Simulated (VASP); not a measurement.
# Sc3InB (Pm-3m) in VASP: single point with PBEsol

Aim: the single point of Sc3InB with PBEsol.

Program: VASP 6.6.1. These are calculated values, not measurements. Logs are shortened: lines on timing, memory, paths and dates and some standing lists are left out, and cuts for length are marked.

## Step 1: Starting point

Symmetry: Pm-3m, No. 221, cubic system. The conventional cell has a = 4.560 Å, b = 4.560 Å, c = 4.560 Å, α = 90.00°, β = 90.00°, γ = 90.00°. Sc (site symmetry 4/mmm) has 2 B at 2.28 Å as nearest neighbours. Around In (site symmetry m-3m) lie 12 Sc at 3.22 Å. B (site symmetry m-3m) is surrounded by 6 Sc at 2.28 Å.

## Step 2: Single point, PBEsol

INCAR

```
PREC = Accurate ; ENCUT = 520
EDIFF = 1E-7 ; ISMEAR = -1
SIGMA = 0.1 ; LREAL = F
LASPH = T ; NELM = 100
ALGO = Fast ; ISIF = 2
LWAVE = F ; LCHARG = F
GGA = PS ; NBANDS = 32
```

KPOINTS

```
regular mesh
0
Gamma
  6 6 6
```

POSCAR

```
Sc3InB
1.0
    4.5600000000      0.0000000000      0.0000000000
    0.0000000000      4.5600000000      0.0000000000
    0.0000000000      0.0000000000      4.5600000000
Sc In B
3 1 1
Direct
    0.0000000000      0.5000000000      0.5000000000
    0.5000000000      0.0000000000      0.5000000000
    0.5000000000      0.5000000000      0.0000000000
    0.0000000000      0.0000000000      0.0000000000
    0.5000000000      0.5000000000      0.5000000000
```

Potentials or basis: VASP PAW PBE potentials, release 64 (Sc_sv, In_d, B).

Launch:

```console
cat potpaw_PBE.64/Sc_sv/POTCAR potpaw_PBE.64/In_d/POTCAR potpaw_PBE.64/B/POTCAR > POTCAR
mpirun -np 1 vasp_std > vasp.out
```

OUTCAR:

```text
PREC = Accurate
   ENCUT = 520
   EDIFF = 1E-7
   ISMEAR = -1
   LREAL = F
   LASPH = T
   NELM = 100
   ISIF = 2
   GGA = PS

 ion  position               nearest neighbor table
   1  0.000  0.500  0.500-   5 2.28   5 2.28   4 3.22   2 3.22   3 3.22   4 3.22   2 3.22   4 3.22
                             4 3.22   2 3.22   3 3.22   3 3.22   3 3.22   2 3.22
   2  0.500  0.000  0.500-   5 2.28   5 2.28   4 3.22   1 3.22   3 3.22   4 3.22   1 3.22   3 3.22
                             3 3.22   3 3.22   1 3.22   4 3.22   4 3.22   1 3.22
   3  0.500  0.500  0.000-   5 2.28   5 2.28   4 3.22   1 3.22   1 3.22   2 3.22   2 3.22   2 3.22
                             4 3.22   2 3.22   1 3.22   4 3.22   1 3.22   4 3.22
   4  0.000  0.000  0.000-   1 3.22   2 3.22   3 3.22   1 3.22   2 3.22   1 3.22   3 3.22   1 3.22
                             2 3.22   3 3.22   2 3.22   3 3.22
   5  0.500  0.500  0.500-   1 2.28   2 2.28   3 2.28   3 2.28   2 2.28   1 2.28

  LATTYP: Found a simple cubic cell.
 ALAT       =     4.5600000000

  Lattice vectors:

 A1 = (   4.5600000000,   0.0000000000,   0.0000000000)
 A2 = (   0.0000000000,   4.5600000000,   0.0000000000)
 A3 = (   0.0000000000,   0.0000000000,   4.5600000000)

Analysis of symmetry for initial positions (statically):
=====================================================================
 Subroutine PRICEL returns:
 Original cell was already a primitive cell.

 Routine SETGRP: Setting up the symmetry group for a
 simple cubic supercell.

 Subroutine GETGRP returns: Found 48 space group operations
 (whereof 48 operations were pure point group operations)
 out of a pool of 48 trial point group operations.

The static configuration has the point symmetry O_h .

Analysis of symmetry for dynamics (positions and initial velocities):
=====================================================================
 Subroutine PRICEL returns:
 Original cell was already a primitive cell.

 Routine SETGRP: Setting up the symmetry group for a
 simple cubic supercell.

 Subroutine GETGRP returns: Found 48 space group operations
 (whereof 48 operations were pure point group operations)
 out of a pool of 48 trial point group operations.

The dynamic configuration has the point symmetry O_h .

 Subroutine INISYM returns: Found 48 space group operations
 (whereof 48 operations are pure point group operations),
 and found     1 'primitive' translations

----------------------------------------------------------------------------------------

                                     Primitive cell

  volume of cell :      94.8188

  direct lattice vectors                    reciprocal lattice vectors
     4.560000000  0.000000000  0.000000000     0.219298246  0.000000000  0.000000000
     0.000000000  4.560000000  0.000000000     0.000000000  0.219298246  0.000000000
     0.000000000  0.000000000  4.560000000     0.000000000  0.000000000  0.219298246

  length of vectors
     4.560000000  4.560000000  4.560000000     0.219298246  0.219298246  0.219298246

  position of ions in fractional coordinates (direct lattice)
     0.000000000  0.500000000  0.500000000
     0.500000000  0.000000000  0.500000000
     0.500000000  0.500000000  0.000000000
     0.000000000  0.000000000  0.000000000
     0.500000000  0.500000000  0.500000000

  ion indices of the primitive-cell ions
   primitive index   ion index
                 1           1
                 2           2
                 3           3
                 4           4
                 5           5

----------------------------------------------------------------------------------------

 KPOINTS: regular mesh

Automatic generation of k-mesh.
 Grid dimensions read from file:
 generate k-points for:    6    6    6

 Generating k-lattice:

  Cartesian coordinates                     Fractional coordinates (reciprocal lattice)
     0.036549708  0.000000000  0.000000000     0.166666667  0.000000000  0.000000000
     0.000000000  0.036549708  0.000000000     0.000000000  0.166666667  0.000000000
     0.000000000  0.000000000  0.036549708     0.000000000  0.000000000  0.166666667

  Length of vectors
     0.036549708  0.036549708  0.036549708

  Shift w.r.t. Gamma in fractional coordinates (k-lattice)
     0.000000000  0.000000000  0.000000000

 Subroutine IBZKPT returns following result:
 ===========================================

 Found     20 irreducible k-points:

 Following reciprocal coordinates:
            Coordinates               Weight
  0.000000  0.000000  0.000000      1.000000
  0.166667  0.000000  0.000000      6.000000
  0.333333  0.000000  0.000000      6.000000
  0.500000  0.000000  0.000000      3.000000
  0.166667  0.166667  0.000000     12.000000
  0.333333  0.166667  0.000000     24.000000
[... 12 lines left out ...]
  0.500000  0.500000  0.333333      6.000000
  0.500000  0.500000  0.500000      1.000000
   k-points           NKPTS =     20   k-points in BZ     NKDIM =     20   number of bands    NBANDS=     32
   number of dos      NEDOS =    301   number of ions     NIONS =      5
   total plane-waves  NPLWV =  46656
   dimension x,y,z NGX =    36 NGY =   36 NGZ =   36
   dimension x,y,z NGXF=    72 NGYF=   72 NGZF=   72
   ions per type =               3   1   1
   NGX,Y,Z   is equivalent  to a cutoff of  13.12, 13.12, 13.12 a.u.
   NGXF,Y,Z  is equivalent  to a cutoff of  26.25, 26.25, 26.25 a.u.
 SYSTEM =  unknown system
   PREC   = accura    normal or accurate (medium, high low for compatibility)
   ISTART =      0    job   : 0-new  1-cont  2-samecut
   ICHARG =      2    charge: 1-file 2-atom 10-const
   ISPIN  =      1    spin polarized calculation?
   LNONCOLLINEAR =      F non collinear calculations
   LSORBIT =      F    spin-orbit coupling
   LASPH  =      T    aspherical Exc in radial PAW
   ENCUT  =  520.0 eV  38.22 Ry    6.18 a.u.   8.48  8.48  8.48*2*pi/ulx,y,z
   NELM   =    100;   NELMIN=  2; NELMDL= -5     # of ELM steps
   EDIFF  = 0.1E-06   stopping-criterion for ELM
   LREAL  =      F    real-space projection
   EDIFFG = 0.1E-05   stopping-criterion for IOM
   NSW    =      0    number of steps for IOM
   IBRION =     -1    ionic relax: 0-MD 1-quasi-New 2-CG
   NFREE  =      0    steps in history (QN), initial steepest desc. (CG)
   ISIF   =      2    stress and relaxation
   ISYM   =      2    0-nonsym 1-usesym 2-fastsym
   POTIM  = 0.5000    time-step for ionic-motion
   TEBEG  =    0.0;   TEEND  =   0.0 temperature during run
   PSTRESS=    0.0 pullay stress
   NELECT =      49.0000    total number of electrons
   NUPDOWN=      -1.0000    fix difference up-down
   EMIN   =  10.00;   EMAX   =-10.00  energy-range for DOS
   EFERMI =   0.00;   METHOD = LEGACY
   ISMEAR =    -1;   SIGMA  =   0.10  broadening in eV -4-tet -1-fermi 0-gaus
   EFERMI_NEDOS =   21; number of points for ismear=-14 and -15
   IALGO  =     68    algorithm
   IMIX   =      4    mixing-type and parameters
     AMIX     =   0.40;   BMIX     =  1.00
     AMIX_MAG =   1.60;   BMIX_MAG =  1.00
  volume/ion in A,a.u.               =      18.96       127.97
  Fermi-wavevector in a.u.,A,eV,Ry     =   1.313738  2.482604 23.482389  1.725907
  Thomas-Fermi vector in A             =   2.444040
   LORBIT       =      0    0 simple, 1 ext, 2 COOP (PROOUT), +10 PAW based schemes
   GGA     = PS    functional components
   LHFCALC =     F    Hartree Fock is set to
   AEXX    =    0.0000 exact exchange contribution
   IVDW    =     0    specifies the selected vdW correction
   LEPSILON=     F    determine dielectric tensor
   LRPA    =     F    only Hartree local field effects (RPA)
 non-spin polarized calculation
 RMM-DIIS sequential band-by-band and
  energy-cutoff  :      520.00
  volume of cell :       94.82
 maximum number of plane-waves:      2572
 NGX is ok and might be reduce to    36
   NGX = 17   NGY = 17   NGZ = 17

 number of electron      49.0000020 magnetization

 Free energy of the ion-electron system (eV)
  ---------------------------------------------------
  ext. energy  EPLUGINS =         0.00000000
  ---------------------------------------------------
  free energy    TOTEN  =       -31.91278054 eV

  energy without entropy =      -31.75809874  energy(sigma->0) =      -31.83543964

 E-fermi :   4.9101     XC(G=0): -10.7344

 val. band max:        4.8893938195   @ k =   0.0000   0.0000   0.0000
 cond. band min:       4.9404375267   @ k =   0.1667   0.1667   0.0000
 fundamental gap:      0.0510437072
 Fermi energy:         4.9101181438

 k-point     1 :       0.0000    0.0000    0.0000
  band No.  band energies     occupation
      1     -43.5956      2.00000
      2     -43.5197      2.00000
      3     -43.5197      2.00000
      4     -22.4869      2.00000
      5     -22.4869      2.00000
      6     -22.4869      2.00000
[... 24 lines left out ...]
     31       8.4861      0.00000
     32       8.4864      0.00000

 k-point     2 :       0.1667    0.0000    0.0000
  band No.  band energies     occupation
      1     -43.5911      2.00000
      2     -43.5242      2.00000
      3     -43.5196      2.00000
      4     -22.4751      2.00000
      5     -22.4751      2.00000
      6     -22.4708      2.00000
[... 24 lines left out ...]
     31       7.8051      0.00000
     32       8.6439      0.00000

 k-point     3 :       0.3333    0.0000    0.0000
  band No.  band energies     occupation
      1     -43.5795      2.00000
      2     -43.5358      2.00000
      3     -43.5195      2.00000
      4     -22.4463      2.00000
      5     -22.4463      2.00000
      6     -22.4311      2.00000
[... 24 lines left out ...]
     31       7.7951      0.00000
     32       8.6010      0.00000

 k-point     4 :       0.5000    0.0000    0.0000
  band No.  band energies     occupation
      1     -43.5702      2.00000
      2     -43.5451      2.00000
      3     -43.5195      2.00000
      4     -22.4258      2.00000
      5     -22.4258      2.00000
      6     -22.4044      2.00000
[... 514 lines left out ...]
     31       7.3212      0.00000
     32       8.2765      0.00000

 k-point    19 :       0.5000    0.5000    0.3333
  band No.  band energies     occupation
      1     -43.5447      2.00000
      2     -43.5447      2.00000
      3     -43.5447      2.00000
      4     -22.5073      2.00000
      5     -22.4968      2.00000
      6     -22.4884      2.00000
[... 24 lines left out ...]
     31       7.0594      0.00000
     32       8.3297      0.00000

 k-point    20 :       0.5000    0.5000    0.5000
  band No.  band energies     occupation
      1     -43.5447      2.00000
      2     -43.5447      2.00000
      3     -43.5447      2.00000
      4     -22.5250      2.00000
      5     -22.5067      2.00000
      6     -22.5067      2.00000
[... 24 lines left out ...]
     31       6.9332      0.00000
     32       8.3290      0.00000

------------------------ aborting loop because EDIFF is reached ----------------------------------------

  FORCE on cell =-STRESS in cart. coord.  units (eV):
  Direction    XX          YY          ZZ          XY          YZ          ZX
  --------------------------------------------------------------------------------------
  -------------------------------------------------------------------------------------
  Total        2.7479092      2.7479092      2.7479092     -0.0000000      0.0000000     -0.0000000
  in kB       46.4321110     46.4321110     46.4321110     -0.0000000      0.0000000     -0.0000000
  external PRESSURE =      46.4321110 kB  Pullay stress =       0.0000000 kB

 VOLUME and BASIS-vectors are now :
 -----------------------------------------------------------------------------
  energy-cutoff  :      520.00
  volume of cell :       94.82
      direct lattice vectors                 reciprocal lattice vectors
     4.560000000  0.000000000  0.000000000     0.219298246  0.000000000  0.000000000
     0.000000000  4.560000000  0.000000000     0.000000000  0.219298246  0.000000000
     0.000000000  0.000000000  4.560000000     0.000000000  0.000000000  0.219298246

 POSITION                                       TOTAL-FORCE (eV/Angst)
 -----------------------------------------------------------------------------------
      0.00000      2.28000      2.28000         0.000000      0.000000      0.000000
      2.28000      0.00000      2.28000         0.000000      0.000000      0.000000
      2.28000      2.28000      0.00000         0.000000      0.000000      0.000000
      0.00000      0.00000      0.00000         0.000000      0.000000      0.000000
      2.28000      2.28000      2.28000         0.000000      0.000000      0.000000
 -----------------------------------------------------------------------------------
    total drift:                                0.000000      0.000000      0.000000

  FREE ENERGIE OF THE ION-ELECTRON SYSTEM (eV)
  ---------------------------------------------------
  free  energy   TOTEN  =       -31.9127805437 eV

  energy  without entropy=      -31.7580987356  energy(sigma->0) =      -31.83543964
```

Run time: 73 s. Hardware: 1 thread of Intel Xeon Platinum 8488C (Sapphire Rapids), shared host; peak memory 0.23 GiB.

What came out:

* Free energy: -31.9128 eV
* Pressure: 4.6 GPa
* Band gap on the k mesh: none (metal or under the smearing width)

Caveat: the PAW data sets were made with another functional, which shifts forces and pressure a little.
